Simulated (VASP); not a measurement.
# ZrSe2: structure and properties in VASP, part 6 of 7

Aim: relax ZrSe2 with optB86b-vdW, compute its properties on that cell and hold them against experiment. The start is a cell from a database of measured crystal structures.

VASP 6.6.1, plane waves and PAW; the level of theory is named at each step.

Still holding for the runs below: Spin-orbit coupling is off here; it would split degenerate levels.

So far, gap on the k-mesh (eV): step 2 (full relaxation (optB86b-vdW)) 0.238; step 4 (single point with fields (optB86b-vdW)) 0.236; step 6 (density of states (optB86b-vdW)) 0.173; step 8 (optical spectrum (optB86b-vdW)) 0.173; step 10 (starting orbitals for the hybrid, PBEsol) 0.180.

The database entry behind the starting cell differs from later determinations by our own check (c about 0.8 % long), so it need not match the best structure at ambient conditions.

## (11) Band structure (HSE06)

This step: HSE06; plane waves and PAW (Zr_sv, Se) (VASP 6.6.1).

HSE06 mixes in a quarter of exact exchange at short range, at far higher cost; in semiconductors this cures much of the gap error, while metals seldom gain.

INCAR reads:

```
SYSTEM = ZrSe2
PREC = Accurate
ENCUT = 400
EDIFF = 1E-06
NELM = 100
ISMEAR = 0
SIGMA = 0.05
LREAL = .FALSE.
ALGO = Normal
LHFCALC = .TRUE.
AEXX = 0.25
GGA = PE
HFSCREEN = 0.2
LASPH = .TRUE.
NBANDS = 18
PRECFOCK = Fast
LORBIT = 11
LWAVE = .FALSE.
LCHARG = .FALSE.
KPAR = 2
```

POSCAR reads:

```
ZrSe2
1.0
    3.7651855596      0.0000000000      0.0000000000
   -1.8825927798      3.2607463446      0.0000000000
    0.0000000000      0.0000000000      6.1426779831
Zr Se
1 2
Direct
    0.0000000000      0.0000000000      0.0000000000
    0.3333333333      0.6666666667      0.2594874620
    0.6666666667      0.3333333333      0.7405125380
```

KPOINTS reads:

```
Automatic mesh
0
Gamma
4 4 3
0 0 0
```

KPOINTS_OPT reads:

```
Line mode
6
Line-mode
Reciprocal
  0.00000000   0.00000000   0.00000000 GAMMA
  0.50000000   0.00000000   0.00000000 M

  0.50000000   0.00000000   0.00000000 M
  0.33333333   0.33333333   0.00000000 K

  0.33333333   0.33333333   0.00000000 K
  0.00000000   0.00000000   0.00000000 GAMMA

  0.00000000   0.00000000   0.00000000 GAMMA
  0.00000000   0.00000000   0.50000000 A

  0.00000000   0.00000000   0.50000000 A
  0.50000000   0.00000000   0.50000000 L

  0.50000000   0.00000000   0.50000000 L
  0.33333333   0.33333333   0.50000000 H

  0.33333333   0.33333333   0.50000000 H
  0.00000000   0.00000000   0.50000000 A

  0.50000000   0.00000000   0.50000000 L
  0.50000000   0.00000000   0.00000000 M

  0.33333333   0.33333333   0.00000000 K
  0.33333333   0.33333333   0.50000000 H
```

PAW data sets: Zr_sv and Se (PBE family, release 64).

The WAVECAR or CHGCAR of an earlier step is read.

Run with:

```
> mpirun -np 2 vasp_std
```

Log:

```text
[banner, memory and clock lines left out]
running    2 mpi-ranks, on    1 nodes
 distrk:  each k-point on    1 cores,    2 groups
 distr:  one band on    1 cores,    1 groups

 POSCAR found type information on POSCAR ZrSe
 POSCAR found :  2 types and       3 ions
 LDA part: xc-table for (Slater+PW92), standard interpolation
 found WAVECAR, reading the header
 POSCAR, INCAR and KPOINTS ok, starting setup
 FFT: planning ... GRIDC
 FFT: planning ... GRID_SOFT
 FFT: planning ... GRID
 reading WAVECAR
 the WAVECAR file was read successfully
 initial charge from wavefunction
 entering main loop
       N       E                     dE             d eps       ncg     rms          rms(c)
DAV:   1    -0.233441551513E+02   -0.23344E+02   -0.14292E+00   330   0.621E+00    0.278E+00
DAV:   2    -0.232998404159E+02    0.44315E-01   -0.11998E-01   330   0.252E+00    0.173E+00
DAV:   3    -0.233019439191E+02   -0.21035E-02   -0.49924E-02   386   0.112E+00    0.112E+00
DAV:   4    -0.233017586679E+02    0.18525E-03   -0.36178E-03   414   0.416E-01    0.645E-01
DAV:   5    -0.233012302877E+02    0.52838E-03   -0.22120E-03   358   0.256E-01    0.338E-01
DAV:   6    -0.233012738176E+02   -0.43530E-04   -0.33850E-04   376   0.987E-02    0.172E-01
DAV:   7    -0.233012395970E+02    0.34221E-04   -0.50044E-05   374   0.436E-02    0.989E-02
DAV:   8    -0.233012380995E+02    0.14975E-05   -0.17841E-05   400   0.252E-02    0.533E-02
DAV:   9    -0.233012373102E+02    0.78933E-06   -0.23741E-06   318   0.128E-02
   1 F= -.23301237E+02 E0= -.23301237E+02  d E =-.982253E-26
 Start KPOINTS_OPT (optional k-point list driver)
k-point batch [1-9\54]
       N       E                     dE             ncg
DAV:   1    -0.788991779421E+03   -0.53583E+04      324
DAV:   2    -0.232798231258E+04   -0.15390E+04      432
DAV:   3    -0.245205828120E+04   -0.12408E+03      512
DAV:   4    -0.245588146631E+04   -0.38232E+01      420
DAV:   5    -0.245601712221E+04   -0.13566E+00      500
DAV:   6    -0.245602200660E+04   -0.48844E-02      482
DAV:   7    -0.245602208921E+04   -0.82611E-04      514
DAV:   8    -0.245602209154E+04   -0.23297E-05      366
DAV:   9    -0.245602209162E+04   -0.77763E-07      360
[...]
k-point batch [46-54\54]
       N       E                     dE             ncg
DAV:   1    -0.966721289724E+03   -0.76175E+04      332
DAV:   2    -0.238467417360E+04   -0.14180E+04      390
DAV:   3    -0.249422584469E+04   -0.10955E+03      518
DAV:   4    -0.249807808032E+04   -0.38522E+01      432
DAV:   5    -0.249819135081E+04   -0.11327E+00      482
DAV:   6    -0.249819503678E+04   -0.36860E-02      482
DAV:   7    -0.249819510559E+04   -0.68804E-04      470
DAV:   8    -0.249819510662E+04   -0.10377E-05      356
DAV:   9    -0.249819510667E+04   -0.46042E-07      314
```

The job ended after 12 min (2 MPI ranks of Intel Xeon Platinum 8488C (Sapphire Rapids), shared host; peak memory 0.56 GiB; 24 min of CPU time).

OUTCAR, selected parts (step 11):

```text
   k-points           NKPTS =      9   k-points in BZ     NKDIM =     48   number of bands    NBANDS=     18

   NELECT =      24.0000    total number of electrons

  exchange ACFDT corr.  =         0.00000000  see jH, gK, PRB 81, 115126

 E-fermi :   4.5131

 k-point     1 :       0.0000    0.0000    0.0000
  band No.  band energies     occupation
    ...
      8       1.1601      2.00000
      9       1.1601      2.00000
     10       4.0806      2.00000
     11       4.0806      2.00000
     12       4.1510      2.00000
     13       5.9127      0.00000
     14       5.9127      0.00000
     15       6.3093      0.00000
     16       9.0500      0.00000
     17       9.0500      0.00000
    ...

 POSITION                                       TOTAL-FORCE (eV/Angst)
 -----------------------------------------------------------------------------------
      0.00000      0.00000      0.00000         0.000000      0.000000      0.000000
     -0.00000      2.17383      1.59395         0.000000      0.000000     -0.367165
      1.88259      1.08692      4.54873        -0.000000      0.000000      0.367165
 -----------------------------------------------------------------------------------
    total drift:                               -0.000000      0.000000     -0.000000

  FREE ENERGIE OF THE ION-ELECTRON SYSTEM (eV)
  ---------------------------------------------------
  free  energy   TOTEN  =       -23.3012373102 eV

  energy  without entropy=      -23.3012373102  energy(sigma->0) =      -23.30123731

[... 7 parts as in an earlier step ...]

[... 9 further parts left out ...]
```

The k-mesh is coarse for exact exchange; levels may shift by about 0.1 eV on a finer one.

This step gave:

| Item | Value |
| --- | --- |
| SCF cycles | 9 |
| free energy (TOTEN) | -23.30 eV |
| Fermi energy | 4.513 eV |
| least gap on mesh and path | 0.8153 eV |
| least direct gap on mesh and path | 1.762 eV |
| conduction bottom at k | 0.5, 0, 0.5 |

The electronic bands at the labelled points (eV, zero at the valence-band top; v1 is the highest filled band, c1 the lowest empty one):

```tsv
point	v4	v3	v2	v1	c1	c2	c3	c4
Γ	-2.99	-0.07	-0.07	0.00	1.76	1.76	2.16	4.90
0.60 of the way	-3.46	-2.75	-1.41	-1.29	1.29	3.08	3.29	5.33
M	-3.07	-2.80	-2.60	-1.60	1.03	3.47	3.90	5.57
0.40 of the way	-2.96	-2.85	-2.47	-2.24	1.74	3.39	3.71	5.14
K	-4.07	-2.70	-2.70	-2.10	2.57	3.44	3.44	4.78
0.60 of the way	-3.00	-2.49	-1.59	-0.57	1.90	2.45	3.13	4.49
Γ	-2.99	-0.07	-0.07	0.00	1.76	1.76	2.16	4.90
0.40 of the way	-2.97	-0.84	-0.15	-0.15	1.75	1.75	2.44	5.07
A	-2.92	-2.51	-0.30	-0.30	1.73	1.73	2.65	5.41
0.40 of the way	-2.81	-2.21	-1.36	-1.04	1.57	2.74	3.43	4.25
L	-3.05	-2.96	-1.18	-1.16	0.82	3.45	3.88	5.14
0.40 of the way	-3.05	-2.92	-1.96	-1.46	1.39	3.40	3.64	4.89
H	-3.79	-2.88	-2.35	-2.35	2.65	2.92	2.92	5.74
0.40 of the way	-2.71	-2.46	-2.35	-1.48	2.22	2.31	3.69	4.75
A	-2.92	-2.51	-0.30	-0.30	1.73	1.73	2.65	5.41
jump to L	-3.05	-2.96	-1.18	-1.16	0.82	3.45	3.88	5.14
0.40 of the way	-2.98	-2.96	-1.61	-1.32	0.92	3.46	3.89	5.37
M	-3.07	-2.80	-2.60	-1.60	1.03	3.47	3.90	5.57
jump to K	-4.07	-2.70	-2.70	-2.10	2.57	3.44	3.44	4.78
0.40 of the way	-4.14	-2.57	-2.57	-2.33	2.60	3.22	3.22	5.11
H	-3.79	-2.88	-2.35	-2.35	2.65	2.92	2.92	5.74
```

Of the projections kept (Zr, Se), the largest for each band there; the rest of the weight can lie on other orbitals:

```tsv
point	v4	v3	v2	v1	c1	c2	c3	c4
Γ	Se 0.55	Se 0.98	Se 0.98	Se 0.99	Zr 0.95	Zr 0.95	Zr 0.86	Zr 0.58
M	Se 0.64	Se 0.58	Se 0.94	Se 0.95	Zr 0.77	Zr 0.99	Zr 0.95	Zr 0.81
K	Se 0.71	Se 0.76	Se 0.76	Se 0.92	Zr 0.94	Zr 0.78	Zr 0.78	Zr 0.82
Γ	Se 0.55	Se 0.98	Se 0.98	Se 0.99	Zr 0.95	Zr 0.95	Zr 0.86	Zr 0.58
A	Se 0.54	Se 0.98	Se 0.98	Se 0.98	Zr 0.95	Zr 0.95	Zr 0.77	Zr 0.57
L	Se 0.61	Se 0.66	Se 0.94	Se 0.95	Zr 0.84	Zr 0.99	Zr 0.95	Zr 0.71
```

The electronic bands as a text plot (rows in eV, shown from -5.4 to 4.3 only):

```
    4.1 |       +                    ++   +              ++++
    3.6 |      +++++  ++++             ++++++   ++++++   ++++
    3.2 |    +++ +++++++  ++         +++++ ++++       ++     +++
    2.8 |  ++           ++        +++++        +        +       +
    2.4 | +         ++++  ++++ +++            + ++++++       +++
    2.0 |++        +    +++++++     +        +    ++++++
    1.6 |++++     +           +++++++++                 +
    1.2 |    +++++                     +    +               +
    0.8 |                               ++++             +++
    0.4 |
    0.0 |**                 *****
   -0.4 | ***             **** * ***                    *
   -0.8 | *                     *   *                 **
   -1.2 |  ****         **  **      ********        **** **
   -1.6 |    ****         **     *         ***    ******  ***
   -2.0 |      * * *****            *       * * **  **     * *
   -2.4 |  **   ***     ****      ** ***     *******    *   * ***
   -2.8 |************************************ ****************  *
   -3.2 | *    *** *        **            ****  **       *  *
   -3.6 |  ******** * ******        ***       **    ****    *
   -4.0 |    **    *******        ******              ****** ****
   -4.4 |    **     ****               ***************       *  *
   -4.8 |  **  *   *      **     *           *
   -5.2 |**     ***         *****       *****            ****
         Γ      M    K        Γ   A       L    H       A|L M|K  H
```

Force by atom:

```tsv
atom	x (eV/Å)	y (eV/Å)	z (eV/Å)	size
Zr1	0.000	0.000	0.000	0.000
Se2	0.000	0.000	-0.367	0.367
Se3	0.000	0.000	0.367	0.367
```

The gap moves by +0.65 eV against optB86b-vdW, which ran on another mesh.

## (12) Band structure (TB-mBJ)

This step: TB-mBJ; plane waves and PAW (Zr_sv, Se) (VASP 6.6.1).

The mesh alone shows little of the dispersion and can miss band extrema, so KPOINTS_OPT adds a path through the symmetry points after the self-consistent cycle. TB-mBJ is a local potential fitted to gaps: it costs far less than a hybrid but gives no energy.

INCAR reads:

```
SYSTEM = ZrSe2
PREC = Accurate
ENCUT = 400
EDIFF = 1E-06
NELM = 150
ISMEAR = 0
SIGMA = 0.05
LREAL = .FALSE.
ALGO = Normal
METAGGA = MBJ
LASPH = .TRUE.
NBANDS = 25
LORBIT = 11
LWAVE = .FALSE.
LCHARG = .FALSE.
KPAR = 2
```

POSCAR is that of step 11.

KPOINTS reads:

```
Automatic mesh
0
Gamma
7 7 4
0 0 0
```

KPOINTS_OPT, as its differences from that of step 11:

```diff
@@ -1,3 +1,3 @@
 Line mode
-6
+16
 Line-mode
```

Run with:

```
> mpirun -np 2 vasp_std
```

Log:

```text
[banner, memory and clock lines left out]
running    2 mpi-ranks, on    1 nodes
 distrk:  each k-point on    1 cores,    2 groups
 distr:  one band on    1 cores,    1 groups

 POSCAR found type information on POSCAR ZrSe
 POSCAR found :  2 types and       3 ions
 [... a notice as in an earlier step ...]

 LDA part: xc-table for (None), standard interpolation
 POSCAR, INCAR and KPOINTS ok, starting setup
 FFT: planning ... GRIDC
 FFT: planning ... GRID_SOFT
 FFT: planning ... GRID
 WAVECAR not read
 entering main loop
       N       E                     dE             d eps       ncg     rms          rms(c)
DAV:   1     0.557432891146E+03    0.55743E+03   -0.98830E+03  1416   0.715E+02
DAV:   2     0.420928182686E+03   -0.13650E+03   -0.13197E+03  1728   0.197E+02
DAV:   3     0.413255907401E+03   -0.76723E+01   -0.75118E+01  2255   0.375E+01
DAV:   4     0.413096400919E+03   -0.15951E+00   -0.15913E+00  1703   0.501E+00
DAV:   5     0.413093608811E+03   -0.27921E-02   -0.27918E-02  1904   0.549E-01    0.158E+01
DAV:   6     0.411848084798E+03   -0.12455E+01   -0.22213E+01  1917   0.231E+01    0.119E+01
DAV:   7     0.414757137798E+03    0.29091E+01   -0.10547E+01  1458   0.171E+01    0.691E+00
DAV:   8     0.415056080747E+03    0.29894E+00   -0.37975E+00  1402   0.725E+00    0.509E+00
DAV:   9     0.416315390627E+03    0.12593E+01   -0.19898E+00  1451   0.496E+00    0.257E+00
DAV:  10     0.416877139836E+03    0.56175E+00   -0.81259E-01  1475   0.380E+00    0.155E+00
DAV:  11     0.417075018184E+03    0.19788E+00   -0.40208E-01  1522   0.230E+00    0.120E+00
DAV:  12     0.416735385263E+03   -0.33963E+00   -0.35803E-01  1443   0.190E+00    0.101E+00
DAV:  13     0.416793462021E+03    0.58077E-01   -0.16700E-01  1412   0.135E+00    0.502E-01
DAV:  14     0.416762409861E+03   -0.31052E-01   -0.66052E-02  1427   0.863E-01    0.567E-01
DAV:  15     0.416780619753E+03    0.18210E-01   -0.17922E-02  1428   0.520E-01    0.478E-01
DAV:  16     0.416788686370E+03    0.80666E-02   -0.67481E-03  1439   0.293E-01    0.514E-01
DAV:  17     0.416801377926E+03    0.12692E-01   -0.14515E-03  1541   0.169E-01    0.458E-01
DAV:  18     0.416818885441E+03    0.17508E-01   -0.29817E-04  1628   0.929E-02    0.358E-01
DAV:  19     0.416828271235E+03    0.93858E-02   -0.10110E-04  1594   0.472E-02    0.333E-01
DAV:  20     0.416860368755E+03    0.32098E-01   -0.38604E-04  1621   0.997E-02    0.215E-01
DAV:  21     0.416861948656E+03    0.15799E-02   -0.19354E-04  1689   0.736E-02    0.227E-01
DAV:  22     0.416867302507E+03    0.53539E-02   -0.37558E-05  1624   0.227E-02    0.208E-01
DAV:  23     0.416868415961E+03    0.11135E-02   -0.16594E-05  1696   0.207E-02    0.205E-01
DAV:  24     0.416868695956E+03    0.27999E-03   -0.42018E-06  1791   0.837E-03    0.202E-01
DAV:  25     0.416869375882E+03    0.67993E-03   -0.48643E-06  1221   0.898E-03    0.197E-01
DAV:  26     0.416869576298E+03    0.20042E-03   -0.22904E-06  1597   0.695E-03    0.195E-01
DAV:  27     0.416873991645E+03    0.44153E-02   -0.21145E-04  1502   0.602E-02    0.161E-01
DAV:  28     0.416877986848E+03    0.39952E-02   -0.11753E-04  1681   0.521E-02    0.143E-01
DAV:  29     0.416885976932E+03    0.79901E-02   -0.10151E-03  1561   0.134E-01    0.786E-02
DAV:  30     0.416888215481E+03    0.22385E-02   -0.30684E-04  1652   0.808E-02    0.702E-02
[...]
DAV:  44     0.416890930295E+03   -0.92575E-04   -0.40369E-08   703   0.868E-04    0.142E-03
DAV:  45     0.416890928524E+03   -0.17707E-05   -0.16702E-08   703   0.665E-04    0.136E-03
DAV:  46     0.416890927445E+03   -0.10792E-05   -0.19955E-08   700   0.586E-04    0.105E-03
DAV:  47     0.416890931457E+03    0.40120E-05   -0.10922E-08   700   0.510E-04    0.867E-04
DAV:  48     0.416890928294E+03   -0.31630E-05   -0.13699E-08   700   0.478E-04    0.602E-04
DAV:  49     0.416890926331E+03   -0.19628E-05   -0.86496E-09   700   0.441E-04    0.442E-04
DAV:  50     0.416890920589E+03   -0.57417E-05   -0.19495E-09   700   0.204E-04    0.426E-04
DAV:  51     0.416890918016E+03   -0.25732E-05   -0.40962E-09   700   0.265E-04    0.279E-04
DAV:  52     0.416890911785E+03   -0.62314E-05   -0.32561E-09   700   0.266E-04    0.186E-04
DAV:  53     0.416890909900E+03   -0.18848E-05   -0.83691E-10   700   0.130E-04    0.166E-04
DAV:  54     0.416890911716E+03    0.18165E-05   -0.21440E-10   700   0.709E-05    0.166E-04
DAV:  55     0.416890911664E+03   -0.51989E-07   -0.14119E-10   700   0.479E-05
   1 F= 0.41689091E+03 E0= 0.41689091E+03  d E =-.236902E-15
 Start KPOINTS_OPT (optional k-point list driver)
k-point batch [1-28\144]
       N       E                     dE             ncg
DAV:   1    -0.234128304448E+04   -0.16087E+05     1400
DAV:   2    -0.644123440434E+04   -0.41000E+04     1696
DAV:   3    -0.664836219037E+04   -0.20713E+03     2205
DAV:   4    -0.665269991959E+04   -0.43377E+01     1871
DAV:   5    -0.665274394978E+04   -0.44030E-01     1903
DAV:   6    -0.665274473635E+04   -0.78657E-03     1974
DAV:   7    -0.665274474522E+04   -0.88754E-05     1615
DAV:   8    -0.665274474552E+04   -0.29598E-06     1228
[...]
k-point batch [141-144\144]
       N       E                     dE             ncg
DAV:   1     0.172832106343E+05   -0.33158E+04      200
DAV:   2     0.167083287052E+05   -0.57488E+03      262
DAV:   3     0.166777798777E+05   -0.30549E+02      333
DAV:   4     0.166767361932E+05   -0.10437E+01      256
DAV:   5     0.166767269067E+05   -0.92865E-02      243
DAV:   6     0.166767267879E+05   -0.11877E-03      255
DAV:   7     0.166767267850E+05   -0.28965E-05      261
DAV:   8     0.166767267850E+05   -0.25408E-07      175
```

Elapsed: 2.9 min, on 2 MPI ranks; peak memory 0.43 GiB; 5.8 min of CPU time.

[end of part 6 of 7]

[Lines on the potential files, build, host, timing and source positions are cut from VASP's logs without a mark.]

[Logs are printed without paths, hosts, clocks, repeated set-up lines and the standing remarks that a program may print on its own settings, such as how far it seeks lower states.]

[Hosts, paths, dates, database ids (printed as entryN), source tags and the programs' standing remarks are cut or masked in the printed files.]

[A measured line is paired with the nearest computed mode of its activity, which favours agreement.]

[In band tables of VASP the shares of atoms and orbitals are scaled to a sum of 1 inside the atoms' spheres.]
